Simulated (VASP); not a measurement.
# O (C2/m) in VASP: further runs

Runs on O. Level: PBEsol. Tasks: single point.

Program: VASP 6.6.1. These are calculated values, not measurements. Logs are shortened: lines on timing, memory, paths and dates and some standing lists are left out, and cuts for length are marked.

### Step 1. The cell of the first run

The structure is monoclinic, space group C2/m (No. 12). The conventional cell has a = 2.946 Å, b = 6.474 Å, c = 2.435 Å, α = 90.00°, β = 120.05°, γ = 90.00°. Within 1.4 Å of O (site symmetry 2) lie 1 O at 1.01 Å.

### Step 2. Single point, PBEsol (strained and its atoms moved)

The input, INCAR:

```
PREC = Accurate
ENCUT = 520
EDIFF = 1E-6
ISMEAR = 0
SIGMA = 0.1
LREAL = F
LASPH = T
NELM = 100
ALGO = Normal
ISIF = 2
LWAVE = F
LCHARG = T
GGA = PS
LELF = T
LVHAR = T
NBANDS = 13
```

The input, KPOINTS:

```
Automatic mesh
0
Gamma
  16 16 16
```

The input, POSCAR:

```
O
1.0
   -0.1264530000      2.1188464680      3.2370120360
    1.4701155905     -0.0887010000      3.2370120360
    1.3436625905      2.0301454680      0.0000000000
O
2
Direct
    0.0781309879      0.0781309879      0.9218690121
    0.9218690121      0.9218690121      0.0781309879
```

Potentials or basis: VASP PAW PBE potentials, release 64 (O).

The run is started by

```bash
$ cat potpaw_PBE.64/O/POTCAR > POTCAR
$ mpirun -np 1 vasp_std > vasp.out
```

OUTCAR:

```text
PREC = Accurate
   ENCUT = 520
   EDIFF = 1E-6
   ISMEAR = 0
   LREAL = F
   LASPH = T
   NELM = 100
   ISIF = 2
   GGA = PS

 ion  position               nearest neighbor table
   1  0.078  0.078  0.922-   2 1.01
   2  0.922  0.922  0.078-   1 1.01

  LATTYP: Found a base centered monoclinic cell.
 ALAT       =     2.9455781890
 B/A-ratio  =     2.1978788736
 C/A-ratio  =     0.8265021148
 COS(beta)  =    -0.5006948106

  Lattice vectors:

 A1 = (  -1.4701155905,   0.0887010000,  -3.2370120360)
 A2 = (  -1.4701155905,   0.0887010000,   3.2370120360)
 A3 = (   1.3436625905,   2.0301454680,   0.0000000000)

Analysis of symmetry for initial positions (statically):
=====================================================================
 Subroutine PRICEL returns:
 Original cell was already a primitive cell.

 Routine SETGRP: Setting up the symmetry group for a
 base centered monoclinic supercell.

 Subroutine GETGRP returns: Found  4 space group operations
 (whereof  4 operations were pure point group operations)
 out of a pool of  4 trial point group operations.

The static configuration has the point symmetry C_2h.

Analysis of symmetry for dynamics (positions and initial velocities):
=====================================================================
 Subroutine PRICEL returns:
 Original cell was already a primitive cell.

 Routine SETGRP: Setting up the symmetry group for a
 base centered monoclinic supercell.

 Subroutine GETGRP returns: Found  4 space group operations
 (whereof  4 operations were pure point group operations)
 out of a pool of  4 trial point group operations.

The dynamic configuration has the point symmetry C_2h.

 Subroutine INISYM returns: Found  4 space group operations
 (whereof  4 operations are pure point group operations),
 and found     1 'primitive' translations

----------------------------------------------------------------------------------------

                                     Primitive cell

  volume of cell :      20.0936

  direct lattice vectors                    reciprocal lattice vectors
    -0.126453000  2.118846468  3.237012036    -0.327049017  0.216459134  0.154463436
     1.470115591 -0.088701000  3.237012036     0.327049017 -0.216459134  0.154463436
     1.343662590  2.030145468  0.000000000     0.355627831  0.257201366 -0.154463436

  length of vectors
     3.870884607  3.556311943  2.434526603     0.421514613  0.421514613  0.465276960

  position of ions in fractional coordinates (direct lattice)
     0.078130988  0.078130988  0.921869012
     0.921869012  0.921869012  0.078130988

  ion indices of the primitive-cell ions
   primitive index   ion index
                 1           1
                 2           2

----------------------------------------------------------------------------------------

 KPOINTS: Automatic mesh

Automatic generation of k-mesh.
 Grid dimensions read from file:
 generate k-points for:   16   16   16

 Generating k-lattice:

  Cartesian coordinates                     Fractional coordinates (reciprocal lattice)
    -0.020440564  0.013528696  0.009653965     0.062500000 -0.000000000  0.000000000
     0.020440564 -0.013528696  0.009653965     0.000000000  0.062500000  0.000000000
     0.022226739  0.016075085 -0.009653965    -0.000000000  0.000000000  0.062500000

  Length of vectors
     0.026344663  0.026344663  0.029079810

  Shift w.r.t. Gamma in fractional coordinates (k-lattice)
     0.000000000  0.000000000  0.000000000

 Subroutine IBZKPT returns following result:
 ===========================================

 Found   1098 irreducible k-points:

 Following reciprocal coordinates:
            Coordinates               Weight
  0.000000  0.000000  0.000000      1.000000
  0.062500  0.000000 -0.000000      4.000000
  0.125000  0.000000 -0.000000      4.000000
  0.187500  0.000000  0.000000      4.000000
  0.250000  0.000000 -0.000000      4.000000
  0.312500  0.000000 -0.000000      4.000000
[... 16 lines left out ...]
 -0.125000  0.062500  0.000000      4.000000
 -0.062500  0.062500  0.000000      2.000000
 [... further k-points ...]
   k-points           NKPTS =   1098   k-points in BZ     NKDIM =   1098   number of bands    NBANDS=     13
   number of dos      NEDOS =    301   number of ions     NIONS =      2
   total plane-waves  NPLWV =  15120
   dimension x,y,z NGX =    30 NGY =   28 NGZ =   18
   dimension x,y,z NGXF=    60 NGYF=   56 NGZF=   36
   ions per type =               2
   NGX,Y,Z   is equivalent  to a cutoff of  12.88, 13.09, 12.29 a.u.
   NGXF,Y,Z  is equivalent  to a cutoff of  25.77, 26.18, 24.58 a.u.
 SYSTEM =  unknown system
   PREC   = accura    normal or accurate (medium, high low for compatibility)
   ISTART =      0    job   : 0-new  1-cont  2-samecut
   ICHARG =      2    charge: 1-file 2-atom 10-const
   ISPIN  =      1    spin polarized calculation?
   LNONCOLLINEAR =      F non collinear calculations
   LSORBIT =      F    spin-orbit coupling
   LASPH  =      T    aspherical Exc in radial PAW
   ENCUT  =  520.0 eV  38.22 Ry    6.18 a.u.   7.20  6.61  4.53*2*pi/ulx,y,z
   NELM   =    100;   NELMIN=  2; NELMDL= -5     # of ELM steps
   EDIFF  = 0.1E-05   stopping-criterion for ELM
   LREAL  =      F    real-space projection
   EDIFFG = 0.1E-04   stopping-criterion for IOM
   NSW    =      0    number of steps for IOM
   IBRION =     -1    ionic relax: 0-MD 1-quasi-New 2-CG
   NFREE  =      0    steps in history (QN), initial steepest desc. (CG)
   ISIF   =      2    stress and relaxation
   ISYM   =      2    0-nonsym 1-usesym 2-fastsym
   POTIM  = 0.5000    time-step for ionic-motion
   TEBEG  =    0.0;   TEEND  =   0.0 temperature during run
   PSTRESS=    0.0 pullay stress
   NELECT =      12.0000    total number of electrons
   NUPDOWN=      -1.0000    fix difference up-down
   EMIN   =  10.00;   EMAX   =-10.00  energy-range for DOS
   EFERMI =   0.00;   METHOD = LEGACY
   ISMEAR =     0;   SIGMA  =   0.10  broadening in eV -4-tet -1-fermi 0-gaus
   EFERMI_NEDOS =   21; number of points for ismear=-14 and -15
   IALGO  =     38    algorithm
   IMIX   =      4    mixing-type and parameters
     AMIX     =   0.40;   BMIX     =  1.00
     AMIX_MAG =   1.60;   BMIX_MAG =  1.00
  volume/ion in A,a.u.               =      10.05        67.80
  Fermi-wavevector in a.u.,A,eV,Ry     =   1.378634  2.605241 25.859671  1.900632
  Thomas-Fermi vector in A             =   2.503678
   LORBIT       =      0    0 simple, 1 ext, 2 COOP (PROOUT), +10 PAW based schemes
   GGA     = PS    functional components
   LHFCALC =     F    Hartree Fock is set to
   AEXX    =    0.0000 exact exchange contribution
   IVDW    =     0    specifies the selected vdW correction
   LEPSILON=     F    determine dielectric tensor
   LRPA    =     F    only Hartree local field effects (RPA)
 non-spin polarized calculation
 Gauss-broadening in eV      SIGMA  =   0.10
  energy-cutoff  :      520.00
  volume of cell :       20.09
 maximum number of plane-waves:       552
 NGX is ok and might be reduce to    30
   NGX = 15   NGY = 13   NGZ =  9

 number of electron      12.0000000 magnetization

 Free energy of the ion-electron system (eV)
  ---------------------------------------------------
  ext. energy  EPLUGINS =         0.00000000
  ---------------------------------------------------
  free energy    TOTEN  =        -7.04183614 eV

  energy without entropy =       -7.03549688  energy(sigma->0) =       -7.03866651

 E-fermi :   3.1617     XC(G=0): -10.1829

 val. band max:        3.1611617165   @ k =   0.3125   0.5000   0.0625
 cond. band min:       3.1629877538   @ k =   0.4375   0.1250   0.3125
 fundamental gap:      0.0018260373
 Fermi energy:         3.1616719565

 k-point     1 :       0.0000    0.0000    0.0000
  band No.  band energies     occupation
      1     -31.6279      2.00000
      2     -11.0849      2.00000
      3      -8.6623      2.00000
      4      -7.6502      2.00000
      5      -6.8445      2.00000
      6       3.5901      0.00000
      7       4.6178      0.00000
      8      10.8127      0.00000
      9      16.2186      0.00000
     10      18.3266      0.00000
     11      21.6107      0.00000
     12      25.4823      0.00000
     13      27.4889      0.00000

 k-point     2 :       0.0625    0.0000   -0.0000
  band No.  band energies     occupation
      1     -31.6181      2.00000
      2     -11.1031      2.00000
      3      -8.6791      2.00000
      4      -7.6363      2.00000
      5      -6.8527      2.00000
      6       3.5081      0.00000
      7       4.6090      0.00000
      8      10.9194      0.00000
      9      16.2062      0.00000
     10      18.4043      0.00000
     11      21.3344      0.00000
     12      25.4689      0.00000
     13      27.1491      0.00000

 k-point     3 :       0.1250    0.0000   -0.0000
  band No.  band energies     occupation
      1     -31.5909      2.00000
      2     -11.1496      2.00000
      3      -8.7543      2.00000
      4      -7.5726      2.00000
      5      -6.8751      2.00000
      6       3.2778      0.10054
      7       4.5881      0.00000
      8      11.2175      0.00000
      9      16.2059      0.00000
     10      18.5709      0.00000
     11      20.6596      0.00000
     12      25.1705      0.00000
     13      26.6108      0.00000

 k-point     4 :       0.1875    0.0000    0.0000
  band No.  band energies     occupation
      1     -31.5504      2.00000
      2     -11.2072      2.00000
      3      -8.9143      2.00000
      4      -7.4381      2.00000
      5      -6.9071      2.00000
      6       2.9437      1.99795
      7       4.5632      0.00000
      8      11.6474      0.00000
      9      16.2851      0.00000
     10      18.6272      0.00000
     11      19.9411      0.00000
     12      24.4225      0.00000
     13      26.7438      0.00000

 k-point     5 :       0.2500    0.0000   -0.0000
  band No.  band energies     occupation
      1     -31.5021      2.00000
      2     -11.2597      2.00000
      3      -9.1355      2.00000
      4      -7.2574      2.00000
      5      -6.9428      2.00000
      6       2.5702      2.00000
      7       4.5397      0.00000
      8      12.1274      0.00000
      9      16.4791      0.00000
     10      18.2563      0.00000
     11      19.6066      0.00000
     12      23.6750      0.00000
     13      27.1880      0.00000
[... 257 lines left out ...]
 k-point    22 :      -0.1875    0.0625    0.0000
  band No.  band energies     occupation
      1     -31.5054      2.00000
      2     -11.0697      2.00000
      3      -9.2653      2.00000
      4      -7.3458      2.00000
      5      -6.9386      2.00000
      6       2.5095      2.00000
      7       4.5301      0.00000
      8      12.2068      0.00000
      9      16.8755      0.00000
     10      18.3978      0.00000
     11      19.3066      0.00000
     12      23.6184      0.00000
     13      26.4981      0.00000

 k-point    23 :      -0.1250    0.0625    0.0000
  band No.  band energies     occupation
      1     -31.5529      2.00000
      2     -11.0414      2.00000
      3      -9.0494      2.00000
      4      -7.4941      2.00000
      5      -6.9046      2.00000
      6       2.9014      1.99977
      7       4.5564      0.00000
      8      11.7021      0.00000
      9      16.6253      0.00000
     10      18.5422      0.00000
     11      19.9044      0.00000
     12      24.3372      0.00000
     13      26.2619      0.00000

 k-point    24 :      -0.0625    0.0625    0.0000
  band No.  band energies     occupation
      1     -31.5926      2.00000
      2     -11.0503      2.00000
      3      -8.8527      2.00000
      4      -7.5892      2.00000
      5      -6.8740      2.00000
      6       3.2562      0.18115
      7       4.5846      0.00000
      8      11.2454      0.00000
      9      16.4125      0.00000
     10      18.4608      0.00000
     11      20.6953      0.00000
     12      25.0656      0.00000
     13      26.4079      0.00000

 [... further k-points ...]

------------------------ aborting loop because EDIFF is reached ----------------------------------------

  FORCE on cell =-STRESS in cart. coord.  units (eV):
  Direction    XX          YY          ZZ          XY          YZ          ZX
  --------------------------------------------------------------------------------------
  -------------------------------------------------------------------------------------
  Total       -0.6826750     -1.2042444     38.1010805      0.1232941     -0.0000000     -0.0000000
  in kB      -54.4334639    -96.0210816   3038.0103597      9.8309212     -0.0000000     -0.0000000
  external PRESSURE =     962.5186047 kB  Pullay stress =       0.0000000 kB

 VOLUME and BASIS-vectors are now :
 -----------------------------------------------------------------------------
  energy-cutoff  :      520.00
  volume of cell :       20.09
      direct lattice vectors                 reciprocal lattice vectors
    -0.126453000  2.118846468  3.237012036    -0.327049017  0.216459134  0.154463436
     1.470115591 -0.088701000  3.237012036     0.327049017 -0.216459134  0.154463436
     1.343662590  2.030145468  0.000000000     0.355627831  0.257201366 -0.154463436

 POSITION                                       TOTAL-FORCE (eV/Angst)
 -----------------------------------------------------------------------------------
      1.34366      2.03015      0.50582         0.000000     -0.000000     36.792827
      1.34366      2.03015      5.96820        -0.000000      0.000000    -36.792827
 -----------------------------------------------------------------------------------
    total drift:                               -0.000000     -0.000000      0.000000

  FREE ENERGIE OF THE ION-ELECTRON SYSTEM (eV)
  ---------------------------------------------------
  free  energy   TOTEN  =        -7.0418361360 eV

  energy  without entropy=       -7.0354968822  energy(sigma->0) =       -7.03866651
```

Run time: 2.5 min. Hardware: 1 thread of AMD EPYC 9R45 (Zen 5), shared host; peak memory 0.28 GiB.

What came out:

```yaml
Free_energy: -7.0418 eV
Pressure: 96.3 GPa
Largest_force: 36.793 eV/Å
Band_gap_on_the_k_mesh: zero (bands 6 and 7 overlap by 1.58 eV)
```

Forces in eV/Å, atoms in the order of the input:
```
O     0.000   0.000  36.793
O     0.000   0.000 -36.793
```

Caveat: the cell differs from its parent crystal (strained and its atoms moved); the standard files for N, O and F lose accuracy on very short bonds; spin is off for a triplet molecule; the stress differs along the axes, from -10 to 304 GPa; this functional lacks dispersion, which holds the molecules together, so the pressure and a relaxed volume are unreliable; the PAW data sets were made with another functional, which shifts forces and pressure a little.

### Step 3. Single point, PBEsol (strained and its atoms moved)

The input, INCAR:

```
ALGO = Normal
EDIFF = 1E-6
ENCUT = 520
GGA = PS
ISIF = 2
ISMEAR = 0
LASPH = T
LCHARG = F
LREAL = F
LWAVE = F
NBANDS = 13
NELM = 100
PREC = Accurate
SIGMA = 0.1
```

The input, KPOINTS:

```
k-points
0
Gamma
  18 18 18
```

The input, POSCAR:

```
O
1.0
    0.0000000000      1.9784741290      3.1221212570
    1.4532476170     -0.0516444840      3.1546618290
    1.4532476170      2.0301186130     -0.0325405720
O
2
Direct
    0.1001009488      0.0590770674      0.9409229326
    0.8998990512      0.9409229326      0.0590770674
```

Potentials or basis: VASP PAW PBE potentials, release 64 (O).

The run is started by

```bash
$ cat potpaw_PBE.64/O/POTCAR > POTCAR
$ mpirun -np 1 vasp_std > vasp.out
```

It took 3.4 min on 1 thread of AMD EPYC 9R45 (Zen 5), shared host; peak memory 0.34 GiB.

Results (log left out):

* Free energy: -7.0259 eV
* Pressure: 105.9 GPa
* Largest force: 36.351 eV/Å
* Band gap on the k mesh: zero (bands 6 and 7 overlap by 2.01 eV)

Forces in eV/Å, atoms in the order of the input:
```
O     0.000   4.149  36.114
O     0.000  -4.149 -36.114
```

Stress tensor (GPa, compression positive):
```
 -2.77   0.00   0.00
  0.00  -2.28  36.03
  0.00  36.03 322.70
```

Levels at points of the mesh, in eV from the Fermi level:
```
           k point  band 3  band 4  band 5  band 6  band 7  band 8  band 9  band 10
(0.00, 0.00, 0.00)  -12.10  -10.39  -10.02    0.70    1.15    8.45   14.06    15.62
(0.50, 0.00, 0.00)  -13.02  -10.40   -9.51   -2.00    1.24   11.62   12.27    16.27
(0.00, 0.50, 0.00)  -13.38  -10.31   -9.96   -1.30    0.80   11.23   13.29    16.45
(0.50, 0.50, 0.00)  -10.56  -10.07   -9.42    1.30    1.33    7.94    9.93    17.38
(0.50, 0.00, 0.50)  -12.82  -11.62   -9.70   -0.94   -0.61   10.10   12.04    15.62
(0.00, 0.50, 0.50)  -13.09  -11.88   -8.56   -2.23    0.43    9.15   14.67    16.09
```

Caveat: the cell differs from its parent crystal (strained and its atoms moved); the standard files for N, O and F lose accuracy on very short bonds; spin is off for a triplet molecule; the stress differs along the axes, from -3 to 323 GPa; this functional lacks dispersion, which holds the molecules together, so the pressure and a relaxed volume are unreliable; the PAW data sets were made with another functional, which shifts forces and pressure a little.
